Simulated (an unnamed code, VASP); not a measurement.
# Bi2TeSe2 in two plane-wave programs

Wanted: the spread between two codes on one cell, functional and k mesh.

Program: the unnamed code. Level of theory: plane waves, with VASP 6.6.1 beside it; single point at PBEsol, single point at LDA and single point at r2SCAN. Results are calculated unless marked as measured.

### 1. Set-up

The cell holds 5 atoms: 2 Se, 2 Bi and 1 Te. Cell: a = 4.244 Å, b = 4.244 Å, c = 15.101 Å, α = 90.0°, β = 90.0°, γ = 120.0°. It derives from Bi2TeSe2. As first built, before any earlier steps moved the atoms: kind sheets cut from a layered crystal; sheets 1. Vacuum lies along c.

### 2. VASP: single point, PBEsol

A single point gives forces, pressure and levels at one fixed geometry, so differences don't come from the geometry; what else differs is listed under the comparison.

Lines of VASP's logs that name or quote its potential files are left out.

INCAR

```
SYSTEM = Bi2TeSe2
PREC = Normal
ENCUT = 350
EDIFF = 1E-06
NELM = 120
ISMEAR = 0
SIGMA = 0.05
LREAL = .FALSE.
ALGO = Normal
GGA = PS
NBANDS = 20
LORBIT = 11
LWAVE = .FALSE.
LCHARG = .FALSE.
KPAR = 4
IDIPOL = 3
LDIPOL = .TRUE.
DIPOL = 0.5 0.5 0.506
LVHAR = .TRUE.
LVACPOTAV = .TRUE.
```

POSCAR

```
Bi2TeSe2
1.0
    4.2436211220      0.0000000000      0.0000000000
   -2.1218105610      3.6750836960      0.0000000000
    0.0000000000      0.0000000000     15.1014083931
Se Bi Te
2 2 1
Direct
    0.3333333330      0.6666666670      0.7351240430
    0.6666666670      0.3333333330      0.5107680986
    0.0000000000      0.0000000000      0.6350009939
    0.3333333330      0.6666666670      0.3833846399
    0.0000000000      0.0000000000      0.2648759570
```

KPOINTS

```
Automatic mesh
0
Gamma
9 9 1
0 0 0
```

The projector-augmented-wave data sets are Se, Bi and Te (PBE family, release 64).

Started as:

```sh
mpirun -np 4 vasp_std
```

Numbers of over 12 decimals in the logs are rounded to 6 here.

Output:

```text
[banner, memory and clock lines left out]
running    4 mpi-ranks, on    1 nodes
 distrk:  each k-point on    1 cores,    4 groups
 distr:  one band on    1 cores,    1 groups

 POSCAR found type information on POSCAR SeBiTe
 POSCAR found :  3 types and       5 ions
|                                                                             |
|               ----> ADVICE to this user running VASP <----                  |
|                                                                             |
|     You enforced a specific xc type in the INCAR file but a different       |
|     [... a line on the potential file left out ...]
|     I HOPE YOU KNOW WHAT YOU ARE DOING!                                     |
|                                                                             |

 LDA part: xc-table for (Slater+PW92), standard interpolation
 POSCAR, INCAR and KPOINTS ok, starting setup
 FFT: planning ... GRIDC
 FFT: planning ... GRID_SOFT
 FFT: planning ... GRID
 WAVECAR not read
 entering main loop
       N       E                     dE             d eps       ncg     rms          rms(c)
DAV:   1     0.139363093630E+03    0.13936E+03   -0.79980E+03   480   0.787E+02
DAV:   2    -0.586369754676E+01   -0.14523E+03   -0.14220E+03   688   0.154E+02
DAV:   3    -0.213217147297E+02   -0.15458E+02   -0.15224E+02   580   0.575E+01
DAV:   4    -0.219816414791E+02   -0.65993E+00   -0.65891E+00   764   0.126E+01
DAV:   5    -0.219856790634E+02   -0.40376E-02   -0.40369E-02   604   0.116E+00    0.687E+00
DAV:   6    -0.213342875704E+02    0.65139E+00   -0.16195E+00   536   0.620E+00    0.417E+00
DAV:   7    -0.213349173319E+02   -0.62976E-03   -0.70611E-01   532   0.447E+00    0.205E+00
DAV:   8    -0.213333742264E+02    0.15431E-02   -0.30073E-01   552   0.287E+00    0.739E-01
DAV:   9    -0.213267473425E+02    0.66269E-02   -0.71123E-02   532   0.149E+00    0.345E-01
DAV:  10    -0.213267609125E+02   -0.13570E-04   -0.15041E-02   532   0.668E-01    0.232E-01
DAV:  11    -0.213266974216E+02    0.63491E-04   -0.19640E-03   552   0.255E-01    0.881E-02
DAV:  12    -0.213266860749E+02    0.11347E-04   -0.42139E-04   656   0.114E-01    0.666E-02
DAV:  13    -0.213266895866E+02   -0.35117E-05   -0.13412E-04   528   0.600E-02    0.257E-02
DAV:  14    -0.213266878939E+02    0.16927E-05   -0.11088E-05   620   0.172E-02    0.126E-02
DAV:  15    -0.213266881556E+02   -0.26175E-06   -0.67751E-06   520   0.115E-02
|                                                                             |
|           W    W    AA    RRRRR   N    N  II  N    N   GGGG   !!!           |
|           W    W   A  A   R    R  NN   N  II  NN   N  G    G  !!!           |
|           W    W  A    A  R    R  N N  N  II  N N  N  G       !!!           |
|           W WW W  AAAAAA  RRRRR   N  N N  II  N  N N  G  GGG   !            |
|           WW  WW  A    A  R   R   N   NN  II  N   NN  G    G                |
|           W    W  A    A  R    R  N    N  II  N    N   GGGG   !!!           |
|                                                                             |
|     Did not find any points to average over, which means that no vacuum     |
|     field-free region was found. Please increase the size of  your cell     |
|     in the dimension of the dipole correction to obtain accurate            |
|     workfunction values.                                                    |
|                                                                             |

   1 F= -.21326688E+02 E0= -.21326688E+02  d E =-.778440E-13
|                                                                             |
|           W    W    AA    RRRRR   N    N  II  N    N   GGGG   !!!           |
|           W    W   A  A   R    R  NN   N  II  NN   N  G    G  !!!           |
|           W    W  A    A  R    R  N N  N  II  N N  N  G       !!!           |
|           W WW W  AAAAAA  RRRRR   N  N N  II  N  N N  G  GGG   !            |
|           WW  WW  A    A  R   R   N   NN  II  N   NN  G    G                |
|           W    W  A    A  R    R  N    N  II  N    N   GGGG   !!!           |
|                                                                             |
|     Did not find any points to average over, which means that no vacuum     |
|     field-free region was found. Please increase the size of  your cell     |
|     in the dimension of the dipole correction to obtain accurate            |
|     workfunction values.                                                    |
|                                                                             |
```

Parts of OUTCAR (step 2):

```text
ion  position               nearest neighbor table
   1  0.333  0.667  0.735-   3 2.88   3 2.88   3 2.88
   2  0.667  0.333  0.511-   3 3.09   3 3.09   3 3.09   4 3.12   4 3.12   4 3.12
   3  0.000  0.000  0.635-   1 2.88   1 2.88   1 2.88   2 3.09   2 3.09   2 3.09
   4  0.333  0.667  0.383-   5 3.03   5 3.03   5 3.03   2 3.12   2 3.12   2 3.12
   5  0.000  0.000  0.265-   4 3.03   4 3.03   4 3.03

  LATTYP: Found a hexagonal cell.
 ALAT       =     4.2436211220
 C/A-ratio  =     3.5586137308

 Subroutine GETGRP returns: Found  6 space group operations
 (whereof  6 operations were pure point group operations)

The static configuration has the point symmetry C_3v.

 Found     12 irreducible k-points:

   k-points           NKPTS =     12   k-points in BZ     NKDIM =     12   number of bands    NBANDS=     20

   dimension x,y,z NGX =    20 NGY =   20 NGZ =   70
   dimension x,y,z NGXF=    40 NGYF=   40 NGZF=  140

   ENCUT  =  350.0 eV  25.72 Ry    5.07 a.u.   6.47  6.47 23.04*2*pi/ulx,y,z

   NELECT =      28.0000    total number of electrons

 k-points in reciprocal lattice and weights: Automatic mesh
   0.00000000  0.00000000  0.00000000       0.012
   0.11111111  0.00000000  0.00000000       0.074
   0.22222222  0.00000000  0.00000000       0.074
   0.33333333 -0.00000000  0.00000000       0.074
   0.44444444  0.00000000  0.00000000       0.074
   0.11111111  0.11111111  0.00000000       0.074
   0.22222222  0.11111111  0.00000000       0.148
   0.33333333  0.11111111  0.00000000       0.148
   0.44444444  0.11111111  0.00000000       0.074
   0.22222222  0.22222222  0.00000000       0.074
   0.33333333  0.22222222  0.00000000       0.148
   0.33333333  0.33333333  0.00000000       0.025

 dipolmoment           0.000000      0.000000      0.052850 electrons x Angstroem

 average (electrostatic) potential at core
       1 -56.5949       2 -56.6305       3 -66.0081       4 -66.0016       5 -92.7780

 E-fermi :   0.8166

 k-point     1 :       0.0000    0.0000    0.0000
  band No.  band energies     occupation
    ...
     10      -0.3607      2.00000
     11      -0.1228      2.00000
     12       0.1463      2.00000
     13       0.2351      2.00000
     14       0.2351      2.00000
     15       1.3900      0.00000
     16       2.5294      0.00000
     17       2.5294      0.00000
     18       3.0916      0.00000
     19       3.5362      0.00000
    ...

 k-point     2 :       0.1111    0.0000    0.0000
  band No.  band energies     occupation
    ...
     10      -0.5219      2.00000
     11      -0.4469      2.00000
     12       0.1985      2.00000
     13       0.2876      2.00000
     14       0.5296      2.00000
     15       1.8796      0.00000
     16       2.6172      0.00000
     17       2.7279      0.00000
     18       3.1707      0.00000
     19       3.7209      0.00000
    ...

 k-point     3 :       0.2222    0.0000    0.0000
  band No.  band energies     occupation
    ...
     10      -0.7724      2.00000
     11      -0.5415      2.00000
     12      -0.1831      2.00000
     13       0.1120      2.00000
     14       0.5710      2.00000
     15       2.1241      0.00000
     16       3.0679      0.00000
     17       3.1017      0.00000
     18       3.7423      0.00000
     19       4.1397      0.00000
    ...

  Total       -1.5949185     -1.5949185     -1.0855462      0.0000000     -0.0000000      0.0000000
  in kB      -10.8499510    -10.8499510     -7.3847808      0.0000000     -0.0000000      0.0000000
  external PRESSURE =      -9.6948943 kB  Pullay stress =       0.0000000 kB

  energy-cutoff  :      350.00
  volume of cell :      235.52
      direct lattice vectors                 reciprocal lattice vectors
     4.243621122  0.000000000  0.000000000     0.235647804  0.136051323  0.000000000
    -2.121810561  3.675083696  0.000000000     0.000000000  0.272102647  0.000000000
     0.000000000  0.000000000 15.101408393     0.000000000  0.000000000  0.066218989

 POSITION                                       TOTAL-FORCE (eV/Angst)
 -----------------------------------------------------------------------------------
     -0.00000      2.45006     11.10141         0.000000     -0.000000     -0.140031
      2.12181      1.22503      7.71332        -0.000000     -0.000000     -0.195396
      0.00000      0.00000      9.58941        -0.000000      0.000000      0.045916
     -0.00000      2.45006      5.78965        -0.000000      0.000000      0.212942
      0.00000      0.00000      4.00000         0.000000     -0.000000      0.076569
 -----------------------------------------------------------------------------------
    total drift:                               -0.000000     -0.000001     -0.000391

  FREE ENERGIE OF THE ION-ELECTRON SYSTEM (eV)
  ---------------------------------------------------
  free  energy   TOTEN  =       -21.3266881556 eV

  energy  without entropy=      -21.3266881556  energy(sigma->0) =      -21.32668816

 total charge
# of ion       s       p       d       tot
------------------------------------------
    1        1.484   2.261   0.017   3.762
    2        1.475   2.294   0.019   3.788
    3        1.816   1.505   0.145   3.467
    4        1.807   1.578   0.137   3.521
    5        1.397   1.938   0.020   3.355
--------------------------------------------------
tot          7.978   9.576   0.338  17.893

[... 3 further parts left out ...]
```

The data set Bi keeps the semicore shell frozen, which is cheaper and a little less accurate.

### 3. The unnamed code: single point, PBEsol

The unnamed code runs on its default PAW (the set named soft_2) files.

The same cell, functional, mesh and smearing now go to the unnamed code, which takes its cutoff from its data sets.

input.yaml

```yaml
crystal:
  lattice:
    - [4.243621122, 0.0, 0.0]
    - [-2.121810561, 3.675083696, 0.0]
    - [0.0, 0.0, 15.1014083931]
  atoms:
    - { symbol: Se, position: [0.333333333, 0.666666667, 0.735124043] }
    - { symbol: Se, position: [0.666666667, 0.333333333, 0.5107680986] }
    - { symbol: Bi, position: [0.0, 0.0, 0.6350009939] }
    - { symbol: Bi, position: [0.333333333, 0.666666667, 0.3833846399] }
    - { symbol: Te, position: [0.0, 0.0, 0.264875957] }
hamiltonian:
  xc: pbesol
  pseudopotentials: { kind: paw }
kpoints:
  mp_grid: { grid: [9, 9, 1] }
scf:
  occupations: { method: gaussian, width: 0.05 }
  n_extra_bands: 5
efield:
  axis: 3
  dipole_correction: true
  ramp_width: 0.04
output:
  forces: true
  eigenvalues: true
  write_density: true
  write_potential: true
  elf: true
  volumetric_format: npy
```

Started as:

```sh
dft run input.yaml --threads 2 --pin off --max-ram 4608MiB --backend cpu --events-out ev --progress --plain --runs-dir out
```

Output:

```text
scf.n_extra_bands = 5 over 39 filled bands (N_el = 78.0): the run solves 44 bands
Engine: dft, aarch64-unknown-linux-gnu
Pseudopotentials: kind: paw
Pseudopotential: Se, paw, valence charge 16, recommended cutoff 420 eV (normal), Se.paw
Pseudopotential: Bi, paw, valence charge 15, recommended cutoff 420 eV (normal), Bi.paw
Pseudopotential: Te, paw, valence charge 16, recommended cutoff 420 eV (normal), Te.paw
Functional definition: PBEsol
  exchange = pbesol_x
  correlation = pbesol_c
Crystal: 5 atoms, lattice volume = 235.516 Å³
Basis set: ecut = 420 eV, 4557 PW (Γ), exchange–correlation on 60×60×216 points (8 copies of the dense FFT grid, shifted against one another)
Bands: 44, of which v1, the nominal top of the filled ones, is band 39 counted from 1 (38 counted from 0)
Symmetry: 6 space group operations
Space group: P3m1 (ITA 156), of the structure as read, at distance tolerance 6.2e-5 Å
k-points: 12 of 81 (time reversal used)
Non-local potential: Se, projectors of the file, l = 0: 2, l = 1: 2, l = 2: 3, l = 3: 1
Non-local potential: Bi, projectors of the file, l = 0: 2, l = 1: 2, l = 2: 2, l = 3: 2
Non-local potential: Te, projectors of the file, l = 0: 2, l = 1: 2, l = 2: 2, l = 3: 2
PAW form: soft (Blöchl's): semilocal exchange-correlation on the pseudo side does not see the compensation charge
PAW frozen core: Se, regenerated for the run's functional, and the local potential with it (the file was generated under x = pbe(κ = 0.804, μ = 0.219515), c = pbe(β = 0.066725))
PAW frozen core: Bi, regenerated for the run's functional, and the local potential with it (the file was generated under x = pbe(κ = 0.804, μ = 0.219515), c = pbe(β = 0.066725))
PAW frozen core: Te, regenerated for the run's functional, and the local potential with it (the file was generated under x = pbe(κ = 0.804, μ = 0.219515), c = pbe(β = 0.066725))
PAW one-centre angular grid: Se, 590 points (default); XC on 64 Gauss nodes
PAW one-centre angular grid: Bi, 590 points (default); XC on 64 Gauss nodes
PAW one-centre angular grid: Te, 590 points (default); XC on 64 Gauss nodes
Initial density: superposition of atomic densities (neutral atoms: chi_scale 0, normalization atom), corrected by the library's trained network
Initial wavefunctions: pseudopotential atomic-orbital guess
Functional: x = pbesol(κ = 0.804, μ = 0.123457), c = pbesol(β = 0.046)
SCF iter   1: F=—  HF=-42235.443741 eV  |F-HF|=—  |Δ(HF+E_count)|=         —  Δρ=2.26e-3  dr2=2.69e-2  ethr=1.77e-3  p=-0.059 e·Å  D=-4.50e-2 V/Å  ΔV_dip=0.68 eV  dr2_dipole=3.75e-3  V_vac-E_F(+/−)=5.69/5.01 eV  ⟨swp⟩=8.3  Hψ=2153  notcnv=0
efield: sawtooth ramp at fractional position 0.9800 (placed from the atoms, in the widest stretch of the axis that holds none; the zero of the levels goes with the place), width 0.0400; the density the first Hamiltonian is built on has a dipole p = -0.059 e·Å; the dipole correction subtracts the counter field D = -4.50e-2 V/Å, which shifts the + side's vacuum level by +0.68 eV against the − side's; the planar-averaged density in the ramp window peaks in size at 9.8e-4 e/Å³
preconditioner: auto → Resta (q_TF=auto, 2.269 Å⁻¹)  ε∞=3.6  [insulator: Δε(μ)=0.803 eV  Ē_g=7.936 eV  σ=0.050 eV  W_gap=1.00  n_scr=52 (ndim 8)  ℏωp=12.8 eV  f_vac=0.349  D(μ)=0.00/eV (n_scr^D=0)  ε∞_Penn≈3.6  vacuum switching on, ρ_ref=4.6e-3 e/Å³]
SCF iter   2: F=—  HF=-42235.438069 eV  |F-HF|=—  |Δ(HF+E_count)|=   5.67e-3  Δρ=1.12e-3  dr2=1.57e-2  ethr=3.45e-5  p=-0.043 e·Å  D=-3.33e-2 V/Å  ΔV_dip=0.50 eV  dr2_dipole=1.47e-2  V_vac-E_F(+/−)=5.62/5.12 eV  ⟨swp⟩=2.5  Hψ=972  notcnv=0  defer=12
SCF iter   3: F=—  HF=-42235.438092 eV  |F-HF|=—  |Δ(HF+E_count)|=   2.32e-5  Δρ=8.72e-4  dr2=1.51e-2  ethr=2.01e-5  p=-0.063 e·Å  D=-4.84e-2 V/Å  ΔV_dip=0.73 eV  dr2_dipole=1.65e-2  V_vac-E_F(+/−)=5.72/4.98 eV  ⟨swp⟩=2.0  Hψ=655  notcnv=0  defer=12
SCF iter   4: F=—  HF=-42235.436554 eV  |F-HF|=—  |Δ(HF+E_count)|=   1.54e-3  Δρ=3.64e-4  dr2=2.88e-4  ethr=1.94e-5  p=-0.052 e·Å  D=-4.01e-2 V/Å  ΔV_dip=0.61 eV  dr2_dipole=1.85e-5  V_vac-E_F(+/−)=5.66/5.05 eV  ⟨swp⟩=1.4  Hψ=529  notcnv=0  defer=12
SCF iter   5: F=—  HF=-42235.436671 eV  |F-HF|=—  |Δ(HF+E_count)|=   1.17e-4  Δρ=1.57e-4  dr2=1.23e-4  ethr=3.70e-7  p=-0.052 e·Å  D=-4.03e-2 V/Å  ΔV_dip=0.61 eV  dr2_dipole=1.72e-6  V_vac-E_F(+/−)=5.66/5.05 eV  ⟨swp⟩=2.8  Hψ=984  notcnv=0  defer=12
SCF iter   6: F=—  HF=-42235.436680 eV  |F-HF|=—  |Δ(HF+E_count)|=   9.02e-6  Δρ=6.26e-5  dr2=1.92e-5  ethr=1.58e-7  p=-0.053 e·Å  D=-4.04e-2 V/Å  ΔV_dip=0.61 eV  dr2_dipole=1.30e-6  V_vac-E_F(+/−)=5.66/5.05 eV  ⟨swp⟩=2.0  Hψ=580  notcnv=0  defer=12
SCF iter   7: F=—  HF=-42235.436564 eV  |F-HF|=—  |Δ(HF+E_count)|=   1.16e-4  Δρ=2.04e-5  dr2=2.26e-6  ethr=2.46e-8  p=-0.053 e·Å  D=-4.06e-2 V/Å  ΔV_dip=0.61 eV  dr2_dipole=6.73e-7  V_vac-E_F(+/−)=5.66/5.05 eV  ⟨swp⟩=2.0  Hψ=629  notcnv=0  defer=11
SCF iter   8: F=—  HF=-42235.436565 eV  |F-HF|=—  |Δ(HF+E_count)|=   8.09e-7  Δρ=9.96e-6  dr2=3.14e-7  ethr=2.90e-9  p=-0.053 e·Å  D=-4.06e-2 V/Å  ΔV_dip=0.61 eV  dr2_dipole=2.47e-9  V_vac-E_F(+/−)=5.66/5.04 eV  ⟨swp⟩=2.0  Hψ=758  notcnv=0  defer=11
SCF iter   9: F=-42235.436566 eV  HF=-42235.436566 eV  |F-HF|=5.65e-9  |Δ(HF+E_count)|=   3.82e-7  Δρ=2.33e-6  dr2=3.15e-8  ethr=1.28e-10  p=-0.053 e·Å  D=-4.06e-2 V/Å  ΔV_dip=0.61 eV  dr2_dipole=9.29e-9  V_vac-E_F(+/−)=5.66/5.04 eV  ⟨swp⟩=16.2  Hψ=4766  notcnv=0
WARN: efield: at this solve's end the planar-averaged density reaches 8.79e-4 e/Å³ inside the ramp window [0.9138, 0.0862] (bound 1e-5 e/Å³); the window's nearer edge stands 2.70 Å from this solve's nearest atom along the axis. Its work functions, free energy, forces, stress, dipole, levels and responses can be off, and this figure does not tell by how much. The cell may have no vacuum along `efield.axis`. A short vacuum, a low `basis.ecutwfc` or `basis.ecutrho_ratio` and negative occupations (`scf.occupations.method`) can put density there. See the manual's quickstart, § The vacuum guard
SCF 1 converged in 9 iterations: F = -42235.436566 eV  dr2 = 3.15e-8
  greatest PAW one-centre occupation: 1.000 electrons in one spin orbital (limit 2), on the Se atom at site 0 (counted from 0), in its partial waves of l = 2
WARN: The output density's exchange-correlation potential varies sharply where the density is thin. Do not read a vacuum level from v_tot or v_xc, or from such a field of the output density. On a cell that repeats whose density bears no net charge and no dipole along the vacuum's axis use v_es (v_loc + v_h of the components); under efield.dipole_correction with no amplitude use v_es + v_field, which holds any externa [...]
SCF converged after 9 iterations
Free energy (F): -42235.436566 eV
Harris-Foulkes:  -42235.436566 eV  (|F-HF|=5.65e-9)
Internal energy: -42235.436566 eV  (E = F + TS)
E sigma→0 (E₀):  -42235.436566 eV
Fermi energy:    3.710461 eV
Dipole field:    D = -0.040747 V/Å  (p = -0.053034 e·Å, saw-weighted, corrected)
Work function:   Φ+ = 5.6583 eV (in doubt: plateau slope 7.0e-2 eV/Å)   Φ− = 5.0422 eV (in doubt: plateau slope 8.5e-2 eV/Å)
Levels:          The Fermi level and band energies are counted from a zero that moves with the ramp; work functions are not
Vacuum region:   at the solve's end the planar-averaged density reaches 8.79e-4 e/Å³ inside the ramp window [0.9138, 0.0862] (bound 1e-5 e/Å³)
--- Per-component energies (eV) ---
  E_band       = -1625.008917
  E_kinetic    = 1018.549298
  E_local      = -23643.310443  (includes V_loc(G=0)·N_el)
  E_nonlocal   = -365.830915
  E_hartree    = 11236.060615
  E_xc         = -630.300895
  E_vxc        = -587.802095  (∫ρ·V_xc dr)
  E_paw        = -29338.657453  (= ΣΔE_a)
  E_vpaw       = -518.993772  (= ΣTr[D̂ρ^β])
  E_aug_tail   = -0.002293  (compensation charges beyond the density's cutoff)
  E_efield     = 0.001080  (sawtooth field / dipole correction)
  E_vefield    = 0.277878  (∫n·V_field dr)
  E_ewald      = -514.516780
  E_core_change = 2.571221  (= ΣΔE_core)
  E_smearing   = -0.000000  (= −TS)
  E_closure    = -0.000000  (closes the sum)
  Σ components = -42235.436566   (vs F -42235.436566, Δ=0.00e0)
--- Forces (eV/Å), atoms counted from 1 ---
  atom   1  Se     0.00000000    -0.00000000    -0.16248639
  atom   2  Se     0.00000000    -0.00000000    -0.19420132
  atom   3  Bi     0.00000000     0.00000000     0.07851977
  atom   4  Bi    -0.00000000     0.00000000     0.15958365
  atom   5  Te     0.00000000     0.00000000     0.11900843
  max |Σ_I F_I| component: 4.24e-4 eV/Å
--- Band table (eV; the first three rows and the last of 12) ---
  k-point 0: bands = [... 35 lower, 2.5943, 2.8758, 2.9658, 2.9658, 4.1250, 5.2534, 5.2534, 5.8154, ... 1 higher]
  k-point 1: bands = [... 35 lower, 2.2810, 2.9269, 3.0069, 3.2514, 4.6103, 5.3471, 5.4509, 5.8969, ... 1 higher]
  k-point 2: bands = [... 35 lower, 2.1763, 2.5410, 2.8382, 3.2906, 4.8539, 5.7890, 5.8284, 6.4697, ... 1 higher]
  k-point 11: bands = [... 35 lower, 1.1707, 2.0985, 2.8853, 3.0237, 5.4194, 6.3052, 6.3478, 7.5055, ... 1 higher]
```

Elapsed: 12 s, on 2 threads of Arm Neoverse V1, shared host; peak memory 0.56 GiB; 17 s of CPU time.

In the SCF lines HF is the Harris–Foulkes energy and dr2 the Hartree energy of the density residual, in eV; the loop may stop once dr2 is under the threshold and the program's other checks hold. Hψ counts applications of the Hamiltonian.

(Continued in part 2 of 2.)

[Lines on the potential files, build, host, timing and source positions are cut from VASP's logs without a mark.]

[Logs are printed without paths, hosts, clocks, repeated set-up lines and the standing remarks that a program may print on its own settings, such as how far it seeks lower states.]

[Hosts, paths, dates, database ids (printed as entryN), source tags and the programs' standing remarks are cut or masked in the printed files.]
